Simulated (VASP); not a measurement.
# CsInF3 (Pm-3m) in VASP: single point with r2SCAN

Aim: the single point of CsInF3 with r2SCAN.

All numbers are computed with VASP 6.6.1; they aren't measurements. Logs are shortened: lines on timing, memory, paths and dates and some standing lists are left out, and cuts for length are marked.

### 1 The cell of the first run

The structure is cubic, space group Pm-3m (No. 221). Conventional cell: a = 4.674 Å, b = 4.674 Å, c = 4.674 Å, α = 90.00°, β = 90.00°, γ = 90.00°. Within 4.3 Å of Cs (site symmetry m-3m) lie 12 F at 3.31 Å and 8 In at 4.05 Å. In (site symmetry m-3m) has 6 F at 2.34 Å within 3.1 Å. Within 3.1 Å of F (site symmetry 4/mmm) lie 2 In at 2.34 Å.

### 2 Single point, r2SCAN

File POSCAR:

```
CsInF3
1.0
    4.6743010000      0.0000000000      0.0000000000
    0.0000000000      4.6743010000      0.0000000000
    0.0000000000      0.0000000000      4.6743010000
Cs In F
1 1 3
Direct
    0.5000000000      0.5000000000      0.5000000000
    0.0000000000      0.0000000000      0.0000000000
    0.5000000000      0.0000000000      0.0000000000
    0.0000000000      0.0000000000      0.5000000000
    0.0000000000      0.5000000000      0.0000000000
```

File INCAR.step1:

```
ALGO = Normal
EDIFF = 1E-5
ENCUT = 660
GGA = PE
GGA_COMPAT = False
ISMEAR = -1
LASPH = True
LCHARG = False
LREAL = False
LWAVE = True
NBANDS = 30
NELM = 120
PREC = Accurate
SIGMA = 0.1
```

File INCAR.step2:

```
ALGO = Normal
EDIFF = 1E-6
ENCUT = 660
GGA_COMPAT = False
ISIF = 2
ISMEAR = -1
ISTART = 1
LASPH = True
LCHARG = False
LMIXTAU = True
LREAL = False
LWAVE = False
METAGGA = R2SCAN
NBANDS = 30
NELM = 120
PREC = Accurate
SIGMA = 0.1
```

File KPOINTS:

```
Automatic mesh
0
Gamma
  5 5 5
  0.5 0.5 0.5
```

Potentials or basis: VASP PAW PBE potentials, release 64 (Cs_sv, In_d, F).

Run with:

```sh
> cat potpaw_PBE.64/Cs_sv/POTCAR potpaw_PBE.64/In_d/POTCAR potpaw_PBE.64/F/POTCAR > POTCAR
> cp INCAR.step1 INCAR
> mpirun -np 1 vasp_std > vasp.out
> cp INCAR.step2 INCAR
> mpirun -np 1 vasp_std > vasp.out
```

OUTCAR:

```text
EDIFF = 1E-6
   ENCUT = 660
   ISIF = 2
   ISMEAR = -1
   ISTART = 1
   LASPH = True
   LREAL = False
   METAGGA = R2SCAN
   NELM = 120
   PREC = Accurate

 ion  position               nearest neighbor table
   1  0.500  0.500  0.500-
   2  0.000  0.000  0.000-   3 2.34   4 2.34   5 2.34   4 2.34   5 2.34   3 2.34
   3  0.500  0.000  0.000-   2 2.34   2 2.34
   4  0.000  0.000  0.500-   2 2.34   2 2.34
   5  0.000  0.500  0.000-   2 2.34   2 2.34

  LATTYP: Found a simple cubic cell.
 ALAT       =     4.6743010000

  Lattice vectors:

 A1 = (   4.6743010000,   0.0000000000,   0.0000000000)
 A2 = (   0.0000000000,   4.6743010000,   0.0000000000)
 A3 = (   0.0000000000,   0.0000000000,   4.6743010000)

Analysis of symmetry for initial positions (statically):
=====================================================================
 Subroutine PRICEL returns:
 Original cell was already a primitive cell.

 Routine SETGRP: Setting up the symmetry group for a
 simple cubic supercell.

 Subroutine GETGRP returns: Found 48 space group operations
 (whereof 48 operations were pure point group operations)
 out of a pool of 48 trial point group operations.

The static configuration has the point symmetry O_h .

Analysis of symmetry for dynamics (positions and initial velocities):
=====================================================================
 Subroutine PRICEL returns:
 Original cell was already a primitive cell.

 Routine SETGRP: Setting up the symmetry group for a
 simple cubic supercell.

 Subroutine GETGRP returns: Found 48 space group operations
 (whereof 48 operations were pure point group operations)
 out of a pool of 48 trial point group operations.

The dynamic configuration has the point symmetry O_h .

 Subroutine INISYM returns: Found 48 space group operations
 (whereof 48 operations are pure point group operations),
 and found     1 'primitive' translations

----------------------------------------------------------------------------------------

                                     Primitive cell

  volume of cell :     102.1292

  direct lattice vectors                    reciprocal lattice vectors
     4.674301000  0.000000000  0.000000000     0.213935731  0.000000000  0.000000000
     0.000000000  4.674301000  0.000000000     0.000000000  0.213935731  0.000000000
     0.000000000  0.000000000  4.674301000     0.000000000  0.000000000  0.213935731

  length of vectors
     4.674301000  4.674301000  4.674301000     0.213935731  0.213935731  0.213935731

  position of ions in fractional coordinates (direct lattice)
     0.500000000  0.500000000  0.500000000
     0.000000000  0.000000000  0.000000000
     0.500000000  0.000000000  0.000000000
     0.000000000  0.000000000  0.500000000
     0.000000000  0.500000000  0.000000000

  ion indices of the primitive-cell ions
   primitive index   ion index
                 1           1
                 2           2
                 3           3
                 4           4
                 5           5

----------------------------------------------------------------------------------------

 KPOINTS: Automatic mesh

Automatic generation of k-mesh.
 Grid dimensions read from file:
 generate k-points for:    5    5    5

 Generating k-lattice:

  Cartesian coordinates                     Fractional coordinates (reciprocal lattice)
     0.042787146  0.000000000  0.000000000     0.200000000  0.000000000  0.000000000
     0.000000000  0.042787146  0.000000000     0.000000000  0.200000000  0.000000000
     0.000000000  0.000000000  0.042787146     0.000000000  0.000000000  0.200000000

  Length of vectors
     0.042787146  0.042787146  0.042787146

  Shift w.r.t. Gamma in fractional coordinates (k-lattice)
     0.500000000  0.500000000  0.500000000

 Subroutine IBZKPT returns following result:
 ===========================================

 Found     10 irreducible k-points:

 Following reciprocal coordinates:
            Coordinates               Weight
  0.100000  0.100000  0.100000      8.000000
  0.300000  0.100000  0.100000     24.000000
  0.500000  0.100000  0.100000     12.000000
  0.300000  0.300000  0.100000     24.000000
  0.500000  0.300000  0.100000     24.000000
  0.500000  0.500000  0.100000      6.000000
  0.300000  0.300000  0.300000      8.000000
  0.500000  0.300000  0.300000     12.000000
  0.500000  0.500000  0.300000      6.000000
  0.500000  0.500000  0.500000      1.000000
   k-points           NKPTS =     10   k-points in BZ     NKDIM =     10   number of bands    NBANDS=     30
   number of dos      NEDOS =    301   number of ions     NIONS =      5
   total plane-waves  NPLWV =  64000
   dimension x,y,z NGX =    40 NGY =   40 NGZ =   40
   dimension x,y,z NGXF=    80 NGYF=   80 NGZF=   80
   ions per type =               1   1   3
   NGX,Y,Z   is equivalent  to a cutoff of  14.23, 14.23, 14.23 a.u.
   NGXF,Y,Z  is equivalent  to a cutoff of  28.45, 28.45, 28.45 a.u.
 SYSTEM =  unknown system
   PREC   = accura    normal or accurate (medium, high low for compatibility)
   ISTART =      1    job   : 0-new  1-cont  2-samecut
   ICHARG =      0    charge: 1-file 2-atom 10-const
   ISPIN  =      1    spin polarized calculation?
   LNONCOLLINEAR =      F non collinear calculations
   LSORBIT =      F    spin-orbit coupling
   LASPH  =      T    aspherical Exc in radial PAW
   ENCUT  =  660.0 eV  48.51 Ry    6.96 a.u.   9.79  9.79  9.79*2*pi/ulx,y,z
   NELM   =    120;   NELMIN=  2; NELMDL=  0     # of ELM steps
   EDIFF  = 0.1E-05   stopping-criterion for ELM
   LREAL  =      F    real-space projection
   EDIFFG = 0.1E-04   stopping-criterion for IOM
   NSW    =      0    number of steps for IOM
   IBRION =     -1    ionic relax: 0-MD 1-quasi-New 2-CG
   NFREE  =      0    steps in history (QN), initial steepest desc. (CG)
   ISIF   =      2    stress and relaxation
   ISYM   =      2    0-nonsym 1-usesym 2-fastsym
   POTIM  = 0.5000    time-step for ionic-motion
   TEBEG  =    0.0;   TEEND  =   0.0 temperature during run
   PSTRESS=    0.0 pullay stress
   NELECT =      43.0000    total number of electrons
   NUPDOWN=      -1.0000    fix difference up-down
   EMIN   =  10.00;   EMAX   =-10.00  energy-range for DOS
   EFERMI =   0.00;   METHOD = LEGACY
   ISMEAR =    -1;   SIGMA  =   0.10  broadening in eV -4-tet -1-fermi 0-gaus
   EFERMI_NEDOS =   21; number of points for ismear=-14 and -15
   IALGO  =     38    algorithm
   IMIX   =      4    mixing-type and parameters
     AMIX     =   0.40;   BMIX     =  1.00
     AMIX_MAG =   1.60;   BMIX_MAG =  1.00
  volume/ion in A,a.u.               =      20.43       137.84
  Fermi-wavevector in a.u.,A,eV,Ry     =   1.227009  2.318710 20.484256  1.505550
  Thomas-Fermi vector in A             =   2.361988
   LORBIT       =      0    0 simple, 1 ext, 2 COOP (PROOUT), +10 PAW based schemes
   METAGGA = R2SCAN    functional components
   LHFCALC =     F    Hartree Fock is set to
   AEXX    =    0.0000 exact exchange contribution
   IVDW    =     0    specifies the selected vdW correction
   LEPSILON=     F    determine dielectric tensor
   LRPA    =     F    only Hartree local field effects (RPA)
 non-spin polarized calculation
  energy-cutoff  :      660.00
  volume of cell :      102.13
 maximum number of plane-waves:      3960
 NGX is ok and might be reduce to    40
   NGX = 19   NGY = 19   NGZ = 19

 number of electron      43.0000048 magnetization

 Free energy of the ion-electron system (eV)
  ---------------------------------------------------
  ext. energy  EPLUGINS =         0.00000000
  ---------------------------------------------------
  free energy    TOTEN  =       -69.87760578 eV

  energy without entropy =      -69.84847775  energy(sigma->0) =      -69.86304177

 E-fermi :   3.1445     XC(G=0):  -9.4323

 val. band max:        3.0080917080   @ k =   0.5000   0.1000   0.1000
 cond. band min:       3.5551112160   @ k =   0.3000   0.3000   0.3000
 fundamental gap:      0.5470195080
 Fermi energy:         3.1444889024

 k-point     1 :       0.1000    0.1000    0.1000
  band No.  band energies     occupation
      1     -22.2624      2.00000
      2     -22.0780      2.00000
      3     -22.0780      2.00000
      4     -19.4078      2.00000
      5     -12.1225      2.00000
      6     -12.1223      2.00000
[... 22 lines left out ...]
     29      10.6709      0.00000
     30      10.6709      0.00000

 k-point     2 :       0.3000    0.1000    0.1000
  band No.  band energies     occupation
      1     -22.2194      2.00000
      2     -22.0835      2.00000
      3     -22.0772      2.00000
      4     -19.4150      2.00000
      5     -12.1314      2.00000
      6     -12.1308      2.00000
[... 22 lines left out ...]
     29      10.5869      0.00000
     30      11.8708      0.00000

 k-point     3 :       0.5000    0.1000    0.1000
  band No.  band energies     occupation
      1     -22.1872      2.00000
      2     -22.0923      2.00000
      3     -22.0767      2.00000
      4     -19.4195      2.00000
      5     -12.2028      2.00000
      6     -12.1370      2.00000
[... 22 lines left out ...]
     29      10.9647      0.00000
     30      12.2143      0.00000

 k-point     4 :       0.3000    0.3000    0.1000
  band No.  band energies     occupation
      1     -22.1815      2.00000
      2     -22.0815      2.00000
      3     -22.0800      2.00000
      4     -19.4173      2.00000
      5     -12.1782      2.00000
      6     -12.1389      2.00000
[... 22 lines left out ...]
     29      10.3828      0.00000
     30      11.1741      0.00000

 k-point     5 :       0.5000    0.3000    0.1000
  band No.  band energies     occupation
      1     -22.1537      2.00000
      2     -22.0869      2.00000
      3     -22.0793      2.00000
      4     -19.4186      2.00000
      5     -12.2509      2.00000
      6     -12.1438      2.00000
[... 22 lines left out ...]
     29      10.7235      0.00000
     30      11.3098      0.00000

 k-point     6 :       0.5000    0.5000    0.1000
  band No.  band energies     occupation
      1     -22.1301      2.00000
      2     -22.0836      2.00000
      3     -22.0836      2.00000
      4     -19.4181      2.00000
      5     -12.3038      2.00000
      6     -12.1481      2.00000
[... 22 lines left out ...]
     29      10.3435      0.00000
     30      11.6593      0.00000

 k-point     7 :       0.3000    0.3000    0.3000
  band No.  band energies     occupation
      1     -22.1472      2.00000
      2     -22.0803      2.00000
      3     -22.0803      2.00000
      4     -19.4138      2.00000
      5     -12.1780      2.00000
      6     -12.1780      2.00000
[... 22 lines left out ...]
     29      10.9730      0.00000
     30      11.5987      0.00000

 k-point     8 :       0.5000    0.3000    0.3000
  band No.  band energies     occupation
      1     -22.1222      2.00000
      2     -22.0840      2.00000
      3     -22.0795      2.00000
      4     -19.4116      2.00000
      5     -12.2637      2.00000
      6     -12.1779      2.00000
[... 22 lines left out ...]
     29      11.2561      0.00000
     30      12.1137      0.00000

 k-point     9 :       0.5000    0.5000    0.3000
  band No.  band energies     occupation
      1     -22.1001      2.00000
      2     -22.0822      2.00000
      3     -22.0822      2.00000
      4     -19.4072      2.00000
      5     -12.3036      2.00000
      6     -12.2217      2.00000
[... 22 lines left out ...]
     29      11.5388      0.00000
     30      11.5597      0.00000

 k-point    10 :       0.5000    0.5000    0.5000
  band No.  band energies     occupation
      1     -22.0813      2.00000
      2     -22.0813      2.00000
      3     -22.0813      2.00000
      4     -19.4004      2.00000
      5     -12.3035      2.00000
      6     -12.3035      2.00000
[... 22 lines left out ...]
     29      12.0389      0.00000
     30      12.0946      0.00000

------------------------ aborting loop because EDIFF is reached ----------------------------------------

  FORCE on cell =-STRESS in cart. coord.  units (eV):
  Direction    XX          YY          ZZ          XY          YZ          ZX
  --------------------------------------------------------------------------------------
  -------------------------------------------------------------------------------------
  Total       -1.6079967     -1.6079967     -1.6079967      0.0000000     -0.0000000      0.0000000
  in kB      -25.2258440    -25.2258440    -25.2258440      0.0000000     -0.0000000      0.0000000
  external PRESSURE =     -25.2258440 kB  Pullay stress =       0.0000000 kB

 VOLUME and BASIS-vectors are now :
 -----------------------------------------------------------------------------
  energy-cutoff  :      660.00
  volume of cell :      102.13
      direct lattice vectors                 reciprocal lattice vectors
     4.674301000  0.000000000  0.000000000     0.213935731  0.000000000  0.000000000
     0.000000000  4.674301000  0.000000000     0.000000000  0.213935731  0.000000000
     0.000000000  0.000000000  4.674301000     0.000000000  0.000000000  0.213935731

 POSITION                                       TOTAL-FORCE (eV/Angst)
 -----------------------------------------------------------------------------------
      2.33715      2.33715      2.33715         0.000000      0.000000      0.000000
      0.00000      0.00000      0.00000         0.000000      0.000000      0.000000
      2.33715      0.00000      0.00000         0.000000      0.000000      0.000000
      0.00000      0.00000      2.33715         0.000000      0.000000      0.000000
      0.00000      2.33715      0.00000         0.000000      0.000000      0.000000
 -----------------------------------------------------------------------------------
    total drift:                                0.000000      0.000000     -0.000000

  FREE ENERGIE OF THE ION-ELECTRON SYSTEM (eV)
  ---------------------------------------------------
  free  energy   TOTEN  =       -69.8776057765 eV

  energy  without entropy=      -69.8484777536  energy(sigma->0) =      -69.86304177
```

Wall time 4.6 min (1 thread of Intel Xeon 8259CL, shared host); peak memory 0.28 GiB.

Results:

* Free energy: -69.8776 eV
* Pressure: -2.5 GPa

Caveat: the PAW data sets were made with another functional, which shifts forces and pressure a little; spin-orbit coupling is left out, which moves the levels of the heavy elements; an odd number of electrons without spin polarisation forces a metal; a magnetic or distorted state may lie lower.
